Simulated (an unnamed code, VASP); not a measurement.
## Bi (Bismuth): VASP beside the unnamed code

Aim: how closely do two programs agree when they are given the same cell, functional and k mesh? The cell is taken from a series of runs on this material, whose earlier steps may have relaxed, scaled, displaced or heated it; both programs get it as it stands.

Method: plane waves, with VASP 6.6.1 beside it; LDA, in the unnamed code.

## 1. The starting structure

Symmetry: R-3m, No. 166, trigonal system. The conventional cell has a = 4.314 Å, b = 4.314 Å, c = 12.116 Å, α = 90.00°, β = 90.00°, γ = 120.00°. Nearest to Bi lie 3 Bi at 3.03 Å.

## 2. The unnamed code: zone-centre phonons, LDA

The unnamed code runs on its PAW soft_1 files.

Second derivatives magnify differences that forces hide, and they need a tight electronic threshold.

input.yaml reads:

```yaml
crystal:
  lattice:
    - [2.1570520411, 1.2453745766, 4.0386315823]
    - [-2.1570520411, 1.2453745766, 4.0386315823]
    - [0.0, -2.4907491531, 4.0386315823]
  atoms:
    - { symbol: Bi, position: [0.2377203401, 0.2377203401, 0.2377203401] }
    - { symbol: Bi, position: [0.7622796599, 0.7622796599, 0.7622796599] }
kpoints:
  mp_grid: { grid: [12, 12, 12] }
hamiltonian:
  xc: lda
  pseudopotentials: { kind: paw, paw: { folder: soft_1 }, xc_functional: pbe }
scf:
  occupations: { method: methfessel_paxton, width: 0.2 }
output:
  eigenvalues: true
phonons:
  method: dfpt
```

Started as:

```bash
$ dft run input.yaml --threads 4 --pin off --max-ram 10240MiB --backend cpu --events-out ev --progress --plain --runs-dir out
```

Numbers of over 12 decimals in the logs are rounded to 6 here.

Output:

```text
Engine: dft, aarch64-unknown-linux-gnu
Pseudopotentials: kind: paw
Pseudopotential: Bi, paw, valence charge 15, recommended cutoff 420 eV (normal), soft_1/Bi.paw
Functional definition: SPW92
  exchange = slater_x
  correlation = pw_c
Crystal: 2 atoms, lattice volume = 65.095 Å³
Basis set: ecut = 420 eV, 1243 PW (Γ), exchange–correlation on 64×64×64 points (8 copies of the dense FFT grid, shifted against one another)
Bands: 19, of which v1, the nominal top of the filled ones, is band 15 counted from 1 (14 counted from 0)
Symmetry: 12 space group operations
k-points: 476 of 1728 (irreducible under 2 space group operations, time reversal used)
Non-local potential: Bi, projectors of the file, l = 0: 2, l = 1: 2, l = 2: 2, l = 3: 1
PAW form: soft (Blöchl's): semilocal exchange-correlation on the pseudo side does not see the compensation charge
PAW frozen core: Bi, regenerated for the run's functional, and the local potential with it (the file was generated under x = pbe(κ = 0.804, μ = 0.219515), c = pbe(β = 0.066725))
PAW one-centre angular grid: Bi, 590 points (default); XC on 64 Gauss nodes
Initial density: superposition of atomic densities (chi_scale 0.1, normalization cell)
Initial wavefunctions: pseudopotential atomic-orbital guess
Functional: x = slater, c = lda
SCF iter   1: F=—  HF=-24175.662564 eV  |F-HF|=—  |Δ(HF+E_count)|=         —  Δρ=1.22e-2  dr2=8.67e-2  ethr=3.10e-3  ⟨swp⟩=5.5  Hψ=43989  notcnv=0
preconditioner: auto → Kerker (q_TF=auto, 2.398 Å⁻¹)  [metal: Δε(μ)=0.026 eV  Ē_g=20.381 eV  σ=0.200 eV  W_gap=0.11  n_scr=14 (ndim 8)  ℏωp=25.2 eV  f_vac=0.000  D(μ)=0.60/eV (n_scr^D=0)]
SCF iter   2: F=—  HF=-24175.644961 eV  |F-HF|=—  |Δ(HF+E_count)|=   1.76e-2  S|Δr|=    0.00e0  Δρ=7.65e-3  dr2=3.78e-2  ethr=2.89e-4  ⟨swp⟩=1.0  Hψ=12852  notcnv=0
SCF iter   3: F=—  HF=-24175.636127 eV  |F-HF|=—  |Δ(HF+E_count)|=   8.83e-3  S|Δr|=    0.00e0  Δρ=1.09e-3  dr2=1.41e-3  ethr=1.26e-4  ⟨swp⟩=2.2  Hψ=16249  notcnv=0
SCF iter   4: F=—  HF=-24175.635900 eV  |F-HF|=—  |Δ(HF+E_count)|=   2.27e-4  S|Δr|=    0.00e0  Δρ=3.50e-4  dr2=1.30e-4  ethr=4.70e-6  ⟨swp⟩=3.0  Hψ=16294  notcnv=0
SCF iter   5: F=—  HF=-24175.635897 eV  |F-HF|=—  |Δ(HF+E_count)|=   3.09e-6  S|Δr|=    0.00e0  Δρ=1.42e-4  dr2=1.56e-5  ethr=4.35e-7  ⟨swp⟩=3.0  Hψ=16329  notcnv=0
SCF iter   6: F=—  HF=-24175.635886 eV  |F-HF|=—  |Δ(HF+E_count)|=   1.06e-5  S|Δr|=    0.00e0  Δρ=2.19e-5  dr2=5.01e-7  ethr=5.21e-8  ⟨swp⟩=2.0  Hψ=16191  notcnv=0
SCF iter   7: F=—  HF=-24175.635890 eV  |F-HF|=—  |Δ(HF+E_count)|=   4.11e-6  S|Δr|=    0.00e0  Δρ=6.18e-6  dr2=5.32e-8  ethr=1.67e-9  ⟨swp⟩=2.1  Hψ=10542  notcnv=0
SCF iter   8: F=—  HF=-24175.635890 eV  |F-HF|=—  |Δ(HF+E_count)|=   4.41e-9  S|Δr|=    0.00e0  Δρ=1.60e-6  dr2=3.20e-9  ethr=1.77e-10  ⟨swp⟩=2.0  Hψ=10186  notcnv=0
SCF iter   9: F=—  HF=-24175.635890 eV  |F-HF|=—  |Δ(HF+E_count)|=  3.31e-10  S|Δr|=    0.00e0  Δρ=4.61e-7  dr2=3.22e-10  ethr=1.07e-11  ⟨swp⟩=2.3  Hψ=13398  notcnv=0
SCF iter  10: F=—  HF=-24175.635890 eV  |F-HF|=—  |Δ(HF+E_count)|=  8.37e-11  S|Δr|=    0.00e0  Δρ=1.40e-7  dr2=2.51e-11  ethr=1.07e-12  ⟨swp⟩=2.9  Hψ=16116  notcnv=0
SCF iter  11: F=-24175.635890 eV  HF=-24175.635890 eV  |F-HF|=1.09e-11  |Δ(HF+E_count)|=    0.00e0  S|Δr|=    0.00e0  Δρ=4.19e-8  dr2=1.00e-12  ethr=1.00e-12  ⟨swp⟩=5.6  Hψ=35303  notcnv=0
SCF 1 converged in 11 iterations: F = -24175.635890 eV  dr2 = 1.00e-12
  greatest PAW one-centre occupation: 0.988 electrons in one spin orbital (limit 2), on the Bi atom at site 1 (counted from 0), in its partial waves of l = 2
DFPT response loops at Γ: preconditioner auto → Kerker (q_TF=auto, 2.398 Å⁻¹) (partly filled bands, converged f_vac=0.000); β = 1.00, the filter's whole step (`scf.mixing.beta` (0.50) is not read by the response loops under this deck's `scf.mixing.preconditioner`; to damp them name `kerker` or `kerker_dos`, under which they read `scf.mixing.beta`, and type it under 1.00, their step now; both keys bind the ground state too); Broyden in place of MSR1
SCF converged after 11 iterations
Stability not checked: this state was not tested for a lower state beside it, because cold or Methfessel-Paxton smearing, or corrected tetrahedra, fill the levels in a way that the test cannot read (fill_not_monotonic; see scf.lower_state_search)
Free energy (F): -24175.635890 eV
Harris-Foulkes:  -24175.635890 eV  (|F-HF|=1.09e-11)
Internal energy: -24175.636010 eV  (E = F + TS)
E sigma→0 (E₀):  -24175.635920 eV
Entropy (-TS):   0.000120 eV (0.060 meV/atom)
Fermi energy:    10.636482 eV
--- Per-component energies (eV) ---
  E_band       = -192.971318
  E_kinetic    = 512.413199
  E_local      = -2599.990660  (includes V_loc(G=0)·N_el)
  E_nonlocal   = 825.289503
  E_hartree    = 964.987954
  E_xc         = -302.315948
  E_vxc        = -264.219562  (∫ρ·V_xc dr)
  E_paw        = -20705.351129  (= ΣΔE_a)
  E_vpaw       = -596.440153  (= ΣTr[D̂ρ^β])
  E_aug_tail   = 0.000436  (compensation charges beyond the density's cutoff)
  E_ewald      = -2870.659724
  E_core_change = -0.009642  (= ΣΔE_core)
  E_smearing   = 0.000120  (= −TS)
  E_closure    = -0.000000  (closes the sum)
  Σ components = -24175.635890   (vs F -24175.635890, Δ=0.00e0)
--- Band table (eV; the first three rows and the last of 476) ---
  k-point 0: bands = [... 11 lower, 3.1865, 8.3030, 9.6468, 9.6468, 13.5487, 13.7185, 13.7185, 15.9195]
  k-point 1: bands = [... 11 lower, 3.0245, 8.3766, 9.5661, 9.6323, 13.2853, 13.4836, 13.5180, 15.8484]
  k-point 2: bands = [... 11 lower, 2.5724, 8.5532, 9.4193, 9.6004, 12.4499, 13.0284, 13.1001, 15.6764]
  k-point 475: bands = [... 11 lower, 0.0637, 10.3089, 10.4205, 10.4205, 11.4779, 11.4779, 11.5887, 17.6422]
--- Phonons (Γ-DFPT): 2 representative perturbations + reference, on 476 of 1728 k-points (Σ response iterations 4) ---
  k mesh reduced under 2 symmetry operations, with k and −k counted as one. Each operation leaves every solved perturbation unchanged. A smaller set is not used because it would not reduce the number of displacements times k-points to solve
  ASR residual: 3.431e-4 → 0.000e0 eV/Å²; symmetrization residual: 2.269e-5 eV/Å²
  ASR residual per site (eV/Å²): 3.43e-4 3.43e-4
  Γ frequencies (cm⁻¹): 0.00 0.00 0.00 78.15 78.15 90.44
  non-analytic LO–TO correction: not included (Born effective charges unavailable; polar crystals: no LO–TO splitting at Γ)
```

Wall time 35 s (4 threads of Arm Neoverse V1, shared host); peak memory 1.7 GiB.

Reading the cycles: dr2 is the Hartree energy of the density residual (eV), the measure of convergence; HF is the Harris–Foulkes estimate of the energy, which meets the free energy F at convergence.

## 3. VASP: zone-centre phonons, LDA

The same cell, functional (in two slightly different forms), mesh and smearing now go to VASP, with its own data sets.

Lines of VASP's logs that name or quote its potential files are left out.

INCAR reads:

```
SYSTEM = Bi
PREC = Accurate
ENCUT = 500
EDIFF = 1E-08
NELM = 120
ISMEAR = 1
SIGMA = 0.2
LREAL = .FALSE.
ALGO = Normal
GGA = CA
NBANDS = 21
LORBIT = 11
LWAVE = .FALSE.
LCHARG = .FALSE.
ISIF = 2
IBRION = 8
LASPH = .TRUE.
GGA_COMPAT = .FALSE.
KPAR = 2
```

POSCAR reads:

```
Bi
1.0
    2.1570520411      1.2453745766      4.0386315823
   -2.1570520411      1.2453745766      4.0386315823
    0.0000000000     -2.4907491531      4.0386315823
Bi
2
Direct
    0.2377203401      0.2377203401      0.2377203401
    0.7622796599      0.7622796599      0.7622796599
```

KPOINTS reads:

```
Automatic mesh
0
Gamma
12 12 12
0 0 0
```

Potentials, in the order of the species: Bi_d (LDA family, release 64).

Started as:

```bash
$ mpirun -np 2 vasp_std
```

Output:

```text
[banner, memory and clock lines left out]
running    2 mpi-ranks, on    1 nodes
 distrk:  each k-point on    1 cores,    2 groups
 distr:  one band on    1 cores,    1 groups

 POSCAR found type information on POSCAR Bi
 POSCAR found :  1 types and       2 ions
 LDA part: xc-table for (Slater(with rela. corr.)+CA(PZ))
 , standard interpolation
 POSCAR, INCAR and KPOINTS ok, starting setup
 FFT: planning ... GRIDC
 FFT: planning ... GRID_SOFT
 FFT: planning ... GRID
 WAVECAR not read
 entering main loop
       N       E                     dE             d eps       ncg     rms          rms(c)
DAV:   1     0.301400536329E+03    0.30140E+03   -0.16111E+04  7954   0.172E+03
DAV:   2     0.158790831547E+02   -0.28552E+03   -0.27943E+03  8018   0.442E+02
DAV:   3    -0.822805712117E+01   -0.24107E+02   -0.23802E+02  9486   0.146E+02
DAV:   4    -0.906063684541E+01   -0.83258E+00   -0.83165E+00  9498   0.297E+01
DAV:   5    -0.909867272542E+01   -0.38036E-01   -0.38035E-01 11486   0.568E+00    0.112E+00
DAV:   6    -0.908102510617E+01    0.17648E-01   -0.19946E-02 10336   0.154E+00    0.641E-01
DAV:   7    -0.907303765194E+01    0.79875E-02   -0.14114E-02  9957   0.127E+00    0.107E-01
DAV:   8    -0.907298881238E+01    0.48840E-04   -0.15276E-03  9070   0.444E-01    0.182E-02
DAV:   9    -0.907299761830E+01   -0.88059E-05   -0.81934E-05 11790   0.692E-02    0.103E-02
DAV:  10    -0.907299690656E+01    0.71174E-06   -0.50461E-06 10918   0.163E-02    0.188E-03
DAV:  11    -0.907299696630E+01   -0.59743E-07   -0.23653E-07  9707   0.371E-03    0.712E-04
DAV:  12    -0.907299697380E+01   -0.74988E-08   -0.28500E-08  7906   0.112E-03
   1 F= -.90729970E+01 E0= -.90730108E+01  d E =0.415661E-04
 Linear response reoptimize wavefunctions to high precision
DAV:   1    -0.907299697394E+01   -0.13779E-09   -0.37087E-09  7402   0.552E-04
DAV:   2    -0.907299697402E+01   -0.83219E-10   -0.43978E-10  5404   0.217E-04
 Linear response DOF=           2
 Linear response progress:
  Degree of freedom:   1/  2
       N       E                     dE             d eps       ncg     rms          rms(c)
RMM:   1    -0.329127803909E+00   -0.32913E+00    0.26737E-01 48292   0.856E+00
RMM:   2    -0.337818318585E+00   -0.86905E-02   -0.21252E-02 62361   0.121E+00    0.433E-02
RMM:   3    -0.338053585051E+00   -0.23527E-03   -0.17538E-03 66632   0.340E-01    0.245E-02
RMM:   4    -0.337958349932E+00    0.95235E-04   -0.14828E-04 69005   0.105E-01    0.563E-03
RMM:   5    -0.337970359840E+00   -0.12010E-04   -0.18677E-05 64620   0.341E-02    0.252E-03
RMM:   6    -0.337979887396E+00   -0.95276E-05   -0.42594E-06 67668   0.153E-02    0.978E-04
RMM:   7    -0.337980192211E+00   -0.30481E-06   -0.42651E-07 67674   0.498E-03    0.374E-04
RMM:   8    -0.337976103287E+00    0.40889E-05   -0.40798E-07 69432   0.181E-03    0.103E-04
RMM:   9    -0.337974748626E+00    0.13547E-05   -0.17075E-08 69441   0.795E-04    0.361E-05
RMM:  10    -0.337974439832E+00    0.30879E-06    0.12759E-07 71583   0.396E-04    0.119E-05
RMM:  11    -0.337974523583E+00   -0.83750E-07    0.80524E-08 71597   0.250E-04    0.115E-05
RMM:  12    -0.337974294870E+00    0.22871E-06    0.90450E-08 68520   0.178E-04    0.413E-06
RMM:  13    -0.337974243372E+00    0.51498E-07    0.31877E-08 72711   0.140E-04    0.189E-06
RMM:  14    -0.337974200238E+00    0.43133E-07    0.17835E-08 75198   0.123E-04    0.950E-07
RMM:  15    -0.337974174910E+00    0.25329E-07    0.22084E-09 78172   0.115E-04    0.170E-07
RMM:  16    -0.337974174978E+00   -0.68339E-10   -0.45304E-10 80529   0.112E-04    0.180E-07
 first order change of Fermi-energy  -0.11998E-04
 force on displaced ion       1 direction 1 :  -2.415  -0.000   0.000
 Linear response progress:
  Degree of freedom:   2/  2
       N       E                     dE             d eps       ncg     rms          rms(c)
RMM:   1    -0.333615674064E+00   -0.33362E+00    0.22761E-01 10526   0.840E+00
RMM:   2    -0.342249370490E+00   -0.86337E-02   -0.20801E-02 13585   0.120E+00    0.473E-02
RMM:   3    -0.342428088891E+00   -0.17872E-03   -0.16698E-03 14525   0.335E-01    0.263E-02
RMM:   4    -0.342313050177E+00    0.11504E-03   -0.14929E-04 14806   0.110E-01    0.651E-03
RMM:   5    -0.342323002117E+00   -0.99519E-05   -0.19527E-05 14769   0.350E-02    0.317E-03
RMM:   6    -0.342329296834E+00   -0.62947E-05   -0.35748E-06 13435   0.159E-02    0.982E-04
RMM:   7    -0.342328092662E+00    0.12042E-05   -0.55730E-07 14673   0.582E-03    0.624E-04
RMM:   8    -0.342324136979E+00    0.39557E-05   -0.78222E-08 13000   0.223E-03    0.104E-04
RMM:   9    -0.342323574603E+00    0.56238E-06   -0.17840E-08 15258   0.106E-03    0.689E-05
RMM:  10    -0.342323171056E+00    0.40355E-06   -0.18878E-08 14628   0.451E-04    0.413E-05
RMM:  11    -0.342322827293E+00    0.34376E-06   -0.43695E-08 14533   0.266E-04    0.101E-05
RMM:  12    -0.342322836436E+00   -0.91428E-08   -0.13869E-08 15552   0.184E-04    0.292E-06
 first order change of Fermi-energy  -0.88468E+00
 force on displaced ion       1 direction 3 :   0.000  -0.000  -3.207
 Linear response finished
```

OUTCAR, selected parts (step 3):

```text
ion  position               nearest neighbor table
   1  0.238  0.238  0.238-   2 3.03   2 3.03   2 3.03   2 3.40   2 3.40   2 3.40
   2  0.762  0.762  0.762-   1 3.03   1 3.03   1 3.03   1 3.40   1 3.40   1 3.40

  LATTYP: Found a trigonal (rhomboedric) cell.
 ALAT       =     4.7449316541
 COS(alpha) =     0.5866753380

 Subroutine GETGRP returns: Found 12 space group operations
 (whereof 12 operations were pure point group operations)

The static configuration has the point symmetry D_3d.

 Found    189 irreducible k-points:

   k-points           NKPTS =    189   k-points in BZ     NKDIM =    189   number of bands    NBANDS=     21

   dimension x,y,z NGX =    36 NGY =   36 NGZ =   36
   dimension x,y,z NGXF=    72 NGYF=   72 NGZF=   72

   ENCUT  =  500.0 eV  36.75 Ry    6.06 a.u.   8.65  8.65  8.65*2*pi/ulx,y,z

   NELECT =      30.0000    total number of electrons

 k-points in reciprocal lattice and weights: Automatic mesh
   0.00000000  0.00000000  0.00000000       0.001
   0.08333333 -0.00000000  0.00000000       0.003
   0.16666667  0.00000000 -0.00000000       0.003
   0.25000000  0.00000000  0.00000000       0.003
   0.33333333  0.00000000  0.00000000       0.003
   0.41666667 -0.00000000  0.00000000       0.003
   0.50000000  0.00000000  0.00000000       0.002
   0.08333333  0.08333333  0.00000000       0.003
   0.16666667  0.08333333  0.00000000       0.007
[...]
-0.41666667  0.50000000  0.41666667       0.003
   0.50000000  0.50000000  0.50000000       0.001

 average (electrostatic) potential at core
       1-103.8557       2-103.8557

  Total        1.1051705      1.1051705      0.0450125     -0.0000000      0.0000000      0.0000000
  in kB       27.2015568     27.2015568      1.1078923     -0.0000000      0.0000000      0.0000000
  external PRESSURE =      18.5036686 kB  Pullay stress =       0.0000000 kB

  energy-cutoff  :      500.00
  volume of cell :       65.09
      direct lattice vectors                 reciprocal lattice vectors
     2.157052041  1.245374577  4.038631582     0.231797838  0.133828544  0.082536207
    -2.157052041  1.245374577  4.038631582    -0.231797838  0.133828544  0.082536207
     0.000000000 -2.490749153  4.038631582     0.000000000 -0.267657089  0.082536207

 POSITION                                       TOTAL-FORCE (eV/Angst)
 -----------------------------------------------------------------------------------
      0.00000      0.00000      2.88019         0.000000      0.000000      0.025617
      0.00000      0.00000      9.23570         0.000000     -0.000000     -0.025617
 -----------------------------------------------------------------------------------
    total drift:                                0.000000     -0.000000      0.000000

 Eigenvectors and eigenvalues of the dynamical matrix
 ----------------------------------------------------

   1 f  =    2.739027 THz    17.209815 2PiTHz   91.364111 cm-1    11.327701 meV
             X         Y         Z           dx          dy          dz
      0.000000  0.000000  2.880195     0.000000    0.000000    0.707107
      0.000000  0.000000  9.235700    -0.000000   -0.000000   -0.707107

   2 f  =    2.376598 THz    14.932605 2PiTHz   79.274772 cm-1     9.828815 meV
             X         Y         Z           dx          dy          dz
      0.000000  0.000000  2.880195     0.707107   -0.000000    0.000000
      0.000000  0.000000  9.235700    -0.707107    0.000000    0.000000

   3 f  =    2.376598 THz    14.932605 2PiTHz   79.274772 cm-1     9.828815 meV
             X         Y         Z           dx          dy          dz
      0.000000  0.000000  2.880195    -0.000000   -0.707107    0.000000
      0.000000  0.000000  9.235700     0.000000    0.707107   -0.000000

   4 f  =    0.000000 THz     0.000000 2PiTHz    0.000001 cm-1     0.000000 meV
             X         Y         Z           dx          dy          dz
      0.000000  0.000000  2.880195    -0.614527   -0.294625   -0.188554
      0.000000  0.000000  9.235700    -0.614527   -0.294625   -0.188554

   5 f/i=    0.000000 THz     0.000000 2PiTHz    0.000000 cm-1     0.000000 meV
             X         Y         Z           dx          dy          dz
      0.000000  0.000000  2.880195    -0.341529    0.423000    0.452138
      0.000000  0.000000  9.235700    -0.341529    0.423000    0.452138

   6 f/i=    0.000000 THz     0.000000 2PiTHz    0.000001 cm-1     0.000000 meV
             X         Y         Z           dx          dy          dz
      0.000000  0.000000  2.880195     0.075593   -0.484011    0.509920
      0.000000  0.000000  9.235700     0.075593   -0.484011    0.509920

 ELASTIC MODULI CONTR FROM IONIC RELAXATION (kBar)
 Direction    XX          YY          ZZ          XY          YZ          ZX
 --------------------------------------------------------------------------------
 XX        -335.6895   -106.2611   -229.8152      0.0000    184.7637     -0.0000
 YY        -106.2611   -335.6895   -229.8152     -0.0000   -184.7637      0.0000
 ZZ        -229.8152   -229.8152   -239.0087     -0.0000     -0.0000      0.0000
 XY           0.0000     -0.0000     -0.0000   -114.7142     -0.0000    183.3572
 YZ         184.7637   -184.7637     -0.0000     -0.0000   -297.5883      0.0000
 ZX          -0.0000      0.0000      0.0000    183.3572      0.0000   -293.0751
 --------------------------------------------------------------------------------
```

## 4. Side by side

Known differences besides the potentials themselves: the two LDA forms differ slightly; the cutoff is 420 eV in the unnamed code and 500 eV in VASP; VASP's log shows a relativistic correction to its local exchange, the unnamed code's none. Total energies have different zeros and are not compared.

The two programs side by side:

```tsv
quantity	unnamed code	VASP	difference
optical mode 1 to 2 (cm⁻¹)	78.2	79.3	-1.42 %
optical mode 3 (cm⁻¹)	90.4	91.4	-1.01 %
```

Modes are paired by rising frequency, not by their patterns, so a pair may set unlike modes beside each other; they are those without the splitting of longitudinal modes.

## 5. Results

* r.m.s. difference of the optical zone-centre modes, each program's sorted by frequency (zone-centre phonons, LDA): 1.1 cm⁻¹
* difference in optical mode 1 to 2 (zone-centre phonons, LDA): -1.4 %

What this shows: The r.m.s. difference of the optical zone-centre modes, each program's sorted by frequency is 1.1 cm⁻¹ (zone-centre phonons, LDA). Among the rows given in per cent, the largest difference of the zone-centre phonons, LDA pair is in optical mode 1 to 2, -1.4 %. How closely two codes agree says nothing of how well the functional describes the real material.

[Lines on the potential files, build, host, timing and source positions are cut from VASP's logs without a mark.]

[Logs are printed without paths, hosts, clocks, repeated set-up lines and the standing remarks that a program may print on its own settings, such as how far it seeks lower states.]

[Hosts, paths, dates, database ids (printed as entryN), source tags and the programs' standing remarks are cut or masked in the printed files.]

[VASP runs that did not converge can be left out without a line of their own.]
